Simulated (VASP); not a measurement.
# Li2O: GW quasiparticle gap, part 4 of 5

Aim: the quasiparticle gap of Li2O, and what it costs to get it. The cell is of the fluorite type, one of the forms listed for this formula. The start is a cell from a database of measured crystal structures.

VASP 6.6.1, plane waves and PAW; the level of theory is named at each step.

So far, quasiparticle gap on the mesh (eV): step 4 (evGW0, evGW0 on PBE) 7.92; step 5 (evGW, evGW on PBE) 8.80. Also gap on the k-mesh (eV): step 3 (empty bands, functional PBE) 4.99.

## 6. QPGW0

This step: QPGW0 on PBE; plane waves and PAW (O_GW, Li_GW) (VASP 6.6.1).

Here the orbitals are updated too, by diagonalising a Hermitian self-energy in the bands up to NBANDSGW.

Input file INCAR:

```
SYSTEM = Li2O
PREC = Accurate
ENCUT = 440
ISMEAR = 0
SIGMA = 0.01
LREAL = .FALSE.
GGA = PE
NBANDS = 160
ALGO = QPGW0
NELMGW = 4
ENCUTGW = 200
NOMEGA = 64
PRECFOCK = Fast
NBANDSGW = 24
LWAVE = .FALSE.
LCHARG = .FALSE.
```

Input file POSCAR:

```
Li2O
1.0
    0.0000000000      2.3050000000      2.3050000000
    2.3050000000      0.0000000000      2.3050000000
    2.3050000000      2.3050000000      0.0000000000
O Li
1 2
Direct
    0.0000000000      0.0000000000      0.0000000000
    0.7500000000      0.7500000000      0.7500000000
    0.2500000000      0.2500000000      0.2500000000
```

Input file KPOINTS:

```
Automatic mesh
0
Gamma
4 4 4
0 0 0
```

PAW data sets: O_GW and Li_GW (PBE family, release 64).

The run is started by

```console
$ mpirun -np 8 vasp_std
```

Output:

```text
[banner, memory and clock lines left out]
running    8 mpi-ranks, on    1 nodes
 distrk:  each k-point on    8 cores,    1 groups
 distr:  one band on    1 cores,    8 groups

 POSCAR found type information on POSCAR O Li
 POSCAR found :  2 types and       3 ions
 [... a notice as in an earlier step ...]

 [... a notice as in an earlier step ...]

 LDA part: xc-table for (Slater+PW92), standard interpolation
 found WAVECAR, reading the header
 POSCAR, INCAR and KPOINTS ok, starting setup
 FFT: planning ... GRIDC
 FFT: planning ... GRID_SOFT
 FFT: planning ... GRID
 reading WAVECAR
 the WAVECAR file was read successfully
 initial charge from wavefunction
 available memory per node:     26.12 GB, setting MAXMEM to     26747

 The Fermi energy was updated, please check that it is located mid-gap
 values below the HOMO (VB) or above the LUMO (CB) will cause erroneous energies
 E-fermi :   0.2535

 calculate exact exchange contribution
 the WAVEDER file was read successfully
energies w=
    0.000    0.000    0.504    0.000    1.007    0.000    1.508    0.000
    2.005    0.000    2.498    0.000    2.987    0.000    3.469    0.000
    3.945    0.000    4.415    0.000    4.878    0.000    5.335    0.000
    5.785    0.000    6.230    0.000    6.669    0.000    7.103    0.000
    7.532    0.000    7.957    0.000    8.380    0.000    8.800    0.000
    9.218    0.000    9.636    0.000   10.055    0.000   10.474    0.000
   10.897    0.000   11.322    0.000   11.753    0.000   12.189    0.000
   12.633    0.000   13.086    0.000   13.549    0.000   14.024    0.000
   14.514    0.000   15.020    0.000   15.545    0.000   16.091    0.000
   16.661    0.000   17.260    0.000   17.890    0.000   18.557    0.000
   19.265    0.000   20.021    0.000   20.832    0.000   21.707    0.000
   22.655    0.000   23.690    0.000   24.826    0.000   26.081    0.000
   27.478    0.000   29.046    0.000   30.821    0.000   32.851    0.000
   35.195    0.000   37.938    0.000   41.192    0.000   45.116    0.000
   49.942    0.000   56.018    0.000   63.897    0.000   74.511    0.000
   89.561    0.000  112.516    0.000  151.733    0.000  233.717    0.000
 responsefunction array rank=     176
 LDA part: xc-table for (Slater+PW92), standard interpolation

 min. memory requirement per mpi rank    136.6 MB, per node   1092.7 MB

 allocating   8 responsefunctions rank=   176
 shmem allocating  64 responsefunctions rank=   176
 response function shared by NCSHMEM nodes    1
 Doing            8  frequencies on each core in blocks of           64
NQ=   1    0.0000    0.0000    0.0000,
|.........|.........|.........|.........|.........|.........|.........|.........
 performed        141000 updates of chi_q(r,r)
 total number of BLAS operations         32.29 Gflops
NQ=   2    0.2500    0.0000    0.0000,
|.........|.........|.........|.........|.........|.........|.........|.........
 performed        558000 updates of chi_q(r,r)
 total number of BLAS operations        113.63 Gflops
NQ=   3    0.5000    0.0000    0.0000,
|.........|.........|.........|.........|.........|.........|.........|.........
 performed        837000 updates of chi_q(r,r)
 total number of BLAS operations        168.05 Gflops
NQ=   4    0.2500    0.2500    0.0000,
|.........|.........|.........|.........|.........|.........|.........|.........
 performed       1201000 updates of chi_q(r,r)
 total number of BLAS operations        247.34 Gflops
NQ=   5    0.5000    0.2500    0.0000,
|.........|.........|.........|.........|.........|.........|.........|.........
 performed       1741000 updates of chi_q(r,r)
 total number of BLAS operations        355.32 Gflops
NQ=   6   -0.2500    0.2500    0.0000,
|.........|.........|.........|.........|.........|.........|.........|.........
 performed       2204000 updates of chi_q(r,r)
 total number of BLAS operations        445.63 Gflops
NQ=   7    0.5000    0.5000    0.0000,
|.........|.........|.........|.........|.........|.........|.........|.........
 performed       2452000 updates of chi_q(r,r)
 total number of BLAS operations        490.42 Gflops
NQ=   8   -0.2500    0.5000    0.2500,
|.........|.........|.........|.........|.........|.........|.........|.........
 performed       2823000 updates of chi_q(r,r)
 total number of BLAS operations        562.79 Gflops
 resolving degeneracies of screened two electron integrals

 calculate QP shifts <psi_nk| G(iteration)W_0 |psi_nk>: iteration 1

 QP shifts <psi_nk| G(iteration)W_0 |psi_nk>: iteration 1
 NQ=           1  operations          48
 NQ=           2  operations           6
 NQ=           3  operations          12
 NQ=           4  operations           8
 NQ=           5  operations           2
 NQ=           6  operations           4
 NQ=           7  operations          16
 NQ=           8  operations           8
 allocating   8 responsefunctions rank=   176
 shmem allocating  64 responsefunctions rank=   176
 response function shared by NCSHMEM nodes    1
 Doing            8  frequencies on each core in blocks of           64
NQ=   1    0.0000    0.0000    0.0000,
|.........|.........|.........|.........|.........|.........|.........|.........
 performed        141000 updates of chi_q(r,r)
 total number of BLAS operations         32.29 Gflops
NQ=   2    0.2500    0.0000    0.0000,
|.........|.........|.........|.........|.........|.........|.........|.........
 performed        558000 updates of chi_q(r,r)
 total number of BLAS operations        113.63 Gflops
NQ=   3    0.5000    0.0000    0.0000,
|.........|.........|.........|.........|.........|.........|.........|.........
 performed        837000 updates of chi_q(r,r)
 total number of BLAS operations        168.05 Gflops
NQ=   4    0.2500    0.2500    0.0000,
|.........|.........|.........|.........|.........|.........|.........|.........
 performed       1201000 updates of chi_q(r,r)
 total number of BLAS operations        247.34 Gflops
NQ=   5    0.5000    0.2500    0.0000,
|.........|.........|.........|.........|.........|.........|.........|.........
 performed       1741000 updates of chi_q(r,r)
 total number of BLAS operations        355.32 Gflops
NQ=   6   -0.2500    0.2500    0.0000,
|.........|.........|.........|.........|.........|.........|.........|.........
 performed       2204000 updates of chi_q(r,r)
 total number of BLAS operations        445.63 Gflops
NQ=   7    0.5000    0.5000    0.0000,
|.........|.........|.........|.........|.........|.........|.........|.........
 performed       2452000 updates of chi_q(r,r)
 total number of BLAS operations        490.42 Gflops
NQ=   8   -0.2500    0.5000    0.2500,
|.........|.........|.........|.........|.........|.........|.........|.........
 performed       2823000 updates of chi_q(r,r)
 total number of BLAS operations        562.79 Gflops
 resolving degeneracies of screened two electron integrals

 QP shifts <psi_nk| G(iteration)W_0 |psi_nk>: iteration 2
 NQ=           1  operations          48
 NQ=           2  operations           6
 NQ=           3  operations          12
 NQ=           4  operations           8
 NQ=           5  operations           2
 NQ=           6  operations           4
 NQ=           7  operations          16
 NQ=           8  operations           8
 allocating   8 responsefunctions rank=   176
 shmem allocating  64 responsefunctions rank=   176
 response function shared by NCSHMEM nodes    1
 Doing            8  frequencies on each core in blocks of           64
NQ=   1    0.0000    0.0000    0.0000,
|.........|.........|.........|.........|.........|.........|.........|.........
 performed        141000 updates of chi_q(r,r)
 total number of BLAS operations         32.29 Gflops
NQ=   2    0.2500    0.0000    0.0000,
|.........|.........|.........|.........|.........|.........|.........|.........
 performed        558000 updates of chi_q(r,r)
 total number of BLAS operations        113.63 Gflops
NQ=   3    0.5000    0.0000    0.0000,
|.........|.........|.........|.........|.........|.........|.........|.........
 performed        837000 updates of chi_q(r,r)
 total number of BLAS operations        168.05 Gflops
NQ=   4    0.2500    0.2500    0.0000,
|.........|.........|.........|.........|.........|.........|.........|.........
 performed       1201000 updates of chi_q(r,r)
 total number of BLAS operations        247.34 Gflops
NQ=   5    0.5000    0.2500    0.0000,
|.........|.........|.........|.........|.........|.........|.........|.........
 performed       1741000 updates of chi_q(r,r)
 total number of BLAS operations        355.32 Gflops
NQ=   6   -0.2500    0.2500    0.0000,
|.........|.........|.........|.........|.........|.........|.........|.........
 performed       2204000 updates of chi_q(r,r)
 total number of BLAS operations        445.63 Gflops
NQ=   7    0.5000    0.5000    0.0000,
|.........|.........|.........|.........|.........|.........|.........|.........
 performed       2452000 updates of chi_q(r,r)
 total number of BLAS operations        490.42 Gflops
NQ=   8   -0.2500    0.5000    0.2500,
|.........|.........|.........|.........|.........|.........|.........|.........
 performed       2823000 updates of chi_q(r,r)
 total number of BLAS operations        562.79 Gflops
 resolving degeneracies of screened two electron integrals

 QP shifts <psi_nk| G(iteration)W_0 |psi_nk>: iteration 3
 NQ=           1  operations          48
 NQ=           2  operations           6
 NQ=           3  operations          12
 NQ=           4  operations           8
 NQ=           5  operations           2
 NQ=           6  operations           4
 NQ=           7  operations          16
 NQ=           8  operations           8
 allocating   8 responsefunctions rank=   176
 shmem allocating  64 responsefunctions rank=   176
 response function shared by NCSHMEM nodes    1
 Doing            8  frequencies on each core in blocks of           64
NQ=   1    0.0000    0.0000    0.0000,
|.........|.........|.........|.........|.........|.........|.........|.........
 performed        141000 updates of chi_q(r,r)
 total number of BLAS operations         32.29 Gflops
NQ=   2    0.2500    0.0000    0.0000,
|.........|.........|.........|.........|.........|.........|.........|.........
 performed        558000 updates of chi_q(r,r)
 total number of BLAS operations        113.63 Gflops
NQ=   3    0.5000    0.0000    0.0000,
|.........|.........|.........|.........|.........|.........|.........|.........
 performed        837000 updates of chi_q(r,r)
 total number of BLAS operations        168.05 Gflops
NQ=   4    0.2500    0.2500    0.0000,
|.........|.........|.........|.........|.........|.........|.........|.........
 performed       1201000 updates of chi_q(r,r)
 total number of BLAS operations        247.34 Gflops
NQ=   5    0.5000    0.2500    0.0000,
|.........|.........|.........|.........|.........|.........|.........|.........
 performed       1741000 updates of chi_q(r,r)
 total number of BLAS operations        355.32 Gflops
NQ=   6   -0.2500    0.2500    0.0000,
|.........|.........|.........|.........|.........|.........|.........|.........
 performed       2204000 updates of chi_q(r,r)
 total number of BLAS operations        445.63 Gflops
NQ=   7    0.5000    0.5000    0.0000,
|.........|.........|.........|.........|.........|.........|.........|.........
 performed       2452000 updates of chi_q(r,r)
 total number of BLAS operations        490.42 Gflops
NQ=   8   -0.2500    0.5000    0.2500,
|.........|.........|.........|.........|.........|.........|.........|.........
 performed       2823000 updates of chi_q(r,r)
 total number of BLAS operations        562.79 Gflops
 resolving degeneracies of screened two electron integrals

 QP shifts <psi_nk| G(iteration)W_0 |psi_nk>: iteration 4
 NQ=           1  operations          48
 NQ=           2  operations           6
 NQ=           3  operations          12
 NQ=           4  operations           8
 NQ=           5  operations           2
 NQ=           6  operations           4
 NQ=           7  operations          16
 NQ=           8  operations           8
 entering main loop
```

Run time: 2 min. Hardware: 8 MPI ranks of Intel Xeon Platinum 8488C (Sapphire Rapids), shared host; peak memory 1.8 GiB.

From OUTCAR (step 6):

```text
   NELECT =       8.0000    total number of electrons

 E-fermi :   0.2535

 QP shifts <psi_nk| G(iteration)W_0 |psi_nk>: iteration 1
 k-point   1 :       0.0000    0.0000    0.0000
  band No. DFT-energies  QP-energies  QP-e(diag)   sigma(DFT)    Z            occupation
      1     -17.7462     -20.1808     -20.0275     -21.1144       0.6773       2.0000
      2      -2.2428      -3.8787      -3.7929      -4.2777       0.7617       2.0000
      3      -2.2428      -3.8787      -3.7929      -4.2777       0.7617       2.0000
      4      -2.2428      -3.8787      -3.7929      -4.2777       0.7617       2.0000
      5       3.0760       4.0238       4.0007       4.1981       0.8241       0.0000
      6       9.7467      11.1699      11.1727      11.4546       0.8350       0.0000
      7       9.7467      11.1699      11.1727      11.4546       0.8350       0.0000
      8       9.7467      11.1699      11.1727      11.4546       0.8350       0.0000
    ...

     24      48.7663      48.7663      48.7663      48.7663       1.0000       0.0000

 k-point   2 :       0.2500    0.0000    0.0000
  band No. DFT-energies  QP-energies  QP-e(diag)   sigma(DFT)    Z            occupation
      1     -17.6240     -20.0690     -19.9312     -20.9414       0.6955       2.0000
      2      -3.8055      -5.6611      -5.5951      -6.1732       0.7558       2.0000
      3      -2.4785      -4.1187      -4.0608      -4.5584       0.7608       2.0000
      4      -2.4785      -4.1187      -4.0608      -4.5584       0.7608       2.0000
      5       4.4974       5.6283       5.6137       5.8727       0.8116       0.0000
      6       9.5508      10.9333      10.9397      11.2733       0.8063       0.0000
      7      10.2197      11.5581      11.5695      11.8596       0.8231       0.0000
      8      10.2197      11.5581      11.5695      11.8596       0.8231       0.0000
    ...

     24      48.6800      48.6800      48.6800      48.6800       1.0000       0.0000

 QP shifts <psi_nk| G(iteration)W_0 |psi_nk>: iteration 2
 k-point   1 :       0.0000    0.0000    0.0000
  band No. DFT-energies  QP-energies  QP-e(diag)   sigma(DFT)    Z            occupation
      1     -20.1808     -21.0945     -20.9278     -21.2664       0.6881       2.0000
      2      -3.8787      -4.5492      -4.3690      -4.5183       0.7665       2.0000
      3      -3.8787      -4.5492      -4.3690      -4.5183       0.7665       2.0000
      4      -3.8787      -4.5492      -4.3690      -4.5183       0.7665       2.0000
      5       4.0238       4.0967       4.0627       4.0707       0.8285       0.0000
      6      11.1699      11.3674      11.3709      11.4110       0.8335       0.0000
      7      11.1699      11.3674      11.3709      11.4110       0.8335       0.0000
      8      11.1699      11.3674      11.3709      11.4110       0.8335       0.0000
    ...

 QP shifts <psi_nk| G(iteration)W_0 |psi_nk>: iteration 3
 k-point   1 :       0.0000    0.0000    0.0000
  band No. DFT-energies  QP-energies  QP-e(diag)   sigma(DFT)    Z            occupation
      1     -21.0945     -21.4840     -21.3494     -21.4638       0.6902       2.0000
      2      -4.5492      -4.7318      -4.6872      -4.7306       0.7608       2.0000
      3      -4.5492      -4.7318      -4.6872      -4.7306       0.7608       2.0000
      4      -4.5492      -4.7318      -4.6872      -4.7306       0.7608       2.0000
      5       4.0967       4.1230       4.0657       4.0596       0.8353       0.0000
      6      11.3674      11.4250      11.4277      11.4398       0.8335       0.0000
      7      11.3674      11.4250      11.4277      11.4398       0.8335       0.0000
      8      11.3674      11.4250      11.4277      11.4398       0.8335       0.0000
    ...

 QP shifts <psi_nk| G(iteration)W_0 |psi_nk>: iteration 4
 k-point   1 :       0.0000    0.0000    0.0000
  band No. DFT-energies  QP-energies  QP-e(diag)   sigma(DFT)    Z            occupation
      1     -21.4840     -21.6109     -21.5013     -21.5090       0.6920       2.0000
      2      -4.7318      -4.8253      -4.7832      -4.7985       0.7707       2.0000
      3      -4.7318      -4.8253      -4.7832      -4.7985       0.7707       2.0000
      4      -4.7318      -4.8253      -4.7832      -4.7985       0.7707       2.0000
      5       4.1230       4.1497       4.0916       4.0854       0.8354       0.0000
      6      11.4250      11.4557      11.4588      11.4654       0.8355       0.0000
      7      11.4250      11.4557      11.4588      11.4654       0.8355       0.0000
      8      11.4250      11.4557      11.4588      11.4654       0.8355       0.0000
    ...

[... 16 parts as in an earlier step ...]

[... 29 further parts left out ...]
```

This step gave:

```
quasiparticle gap on the mesh                 : 8.601 eV
smallest direct quasiparticle gap on the mesh : 8.975 eV
```

QP gap by iteration, by row:

```csv
iteration,gap (eV),direct gap (eV)
1,7.465,7.902
2,8.239,8.646
3,8.47,8.855
4,8.601,8.975
```

GW takes the gap from 4.992 to 8.601 eV. That is +683 meV against evGW0 on PBE. The last pass still moved it by +132 meV. The value holds for 160 bands, ENCUTGW = 200 eV and this mesh, and isn't shown to be converged in them.

## 7. Orbitals for another starting point

This step: PBE; plane waves and PAW (O_GW, Li_GW) (VASP 6.6.1).

A hybrid converges faster from good orbitals, so a cheap PBE run writes WAVECAR first.

Input file INCAR:

```
SYSTEM = Li2O
PREC = Accurate
ENCUT = 440
EDIFF = 1E-05
NELM = 100
ISMEAR = 0
SIGMA = 0.01
LREAL = .FALSE.
ALGO = Normal
GGA = PE
NBANDS = 10
LORBIT = 11
LWAVE = .TRUE.
LCHARG = .FALSE.
KPAR = 8
```

POSCAR is that of step 6.

KPOINTS is that of step 6.

The run is started by

```console
$ mpirun -np 8 vasp_std
```

Output:

```text
[banner, memory and clock lines left out]
running    8 mpi-ranks, on    1 nodes
 distrk:  each k-point on    1 cores,    8 groups
 distr:  one band on    1 cores,    1 groups

 POSCAR found type information on POSCAR O Li
 POSCAR found :  2 types and       3 ions
 [... a notice as in an earlier step ...]

 LDA part: xc-table for (Slater+PW92), standard interpolation
 POSCAR, INCAR and KPOINTS ok, starting setup
 FFT: planning ... GRIDC
 FFT: planning ... GRID_SOFT
 FFT: planning ... GRID
 WAVECAR not read
 entering main loop
       N       E                     dE             d eps       ncg     rms          rms(c)
[... 10 cycles as in an earlier step ...]
DAV:  11    -0.143011349756E+02   -0.36618E-05   -0.44953E-05   172   0.518E-02
   1 F= -.14301135E+02 E0= -.14301135E+02  d E =-.387844E-74
 writing wavefunctions
```

It took 1.6 s on 8 MPI ranks; peak memory 0.97 GiB; 7.7 s of CPU time.

From OUTCAR (step 7):

```text
   NELECT =       8.0000    total number of electrons

 E-fermi :  -2.1126

 k-point     1 :       0.0000    0.0000    0.0000
  band No.  band energies     occupation
      1     -17.7436      2.00000
      2      -2.2403      2.00000
      3      -2.2403      2.00000
      4      -2.2403      2.00000
      5       3.0771      0.00000
      6       9.7475      0.00000
      7       9.7475      0.00000
      8       9.7475      0.00000
      9      16.8755      0.00000
    ...

  Total       -0.1248023     -0.1248023     -0.1248023      0.0000000     -0.0000000      0.0000000
  in kB       -8.1637599     -8.1637599     -8.1637599      0.0000000     -0.0000000      0.0000000
  external PRESSURE =      -8.1637599 kB  Pullay stress =       0.0000000 kB

 POSITION                                       TOTAL-FORCE (eV/Angst)
 -----------------------------------------------------------------------------------
      0.00000      0.00000      0.00000         0.000000     -0.000000      0.000000
      3.45750      3.45750      3.45750        -0.000000     -0.000000     -0.000000
      1.15250      1.15250      1.15250         0.000000      0.000000      0.000000
 -----------------------------------------------------------------------------------
    total drift:                                0.000000     -0.000000     -0.000000

  FREE ENERGIE OF THE ION-ELECTRON SYSTEM (eV)
  ---------------------------------------------------
  free  energy   TOTEN  =       -14.3011349756 eV

  energy  without entropy=      -14.3011349756  energy(sigma->0) =      -14.30113498

[... 8 parts as in an earlier step ...]

[... 9 further parts left out ...]
```

Numbers from this step:

```yaml
fermi_energy: -2.113 eV
pressure: -0.8164 GPa
gap_on_the_k_mesh: 4.991 eV
least_direct_gap_on_the_k_mesh: 5.317 eV
```

The run ends at a pressure of -0.82 GPa.

[end of part 4 of 5]

[Lines on the potential files, build, host, timing and source positions are cut from VASP's logs without a mark.]

[Logs are printed without paths, hosts, clocks, repeated set-up lines and the standing remarks that a program may print on its own settings, such as how far it seeks lower states.]

[Hosts, paths, dates, database ids (printed as entryN), source tags and the programs' standing remarks are cut or masked in the printed files.]

[Pressures printed for these runs are not shown converged in the cutoff: they can be off by several GPa and have the wrong sign.]

[In band tables of VASP the shares of atoms and orbitals are scaled to a sum of 1 inside the atoms' spheres.]
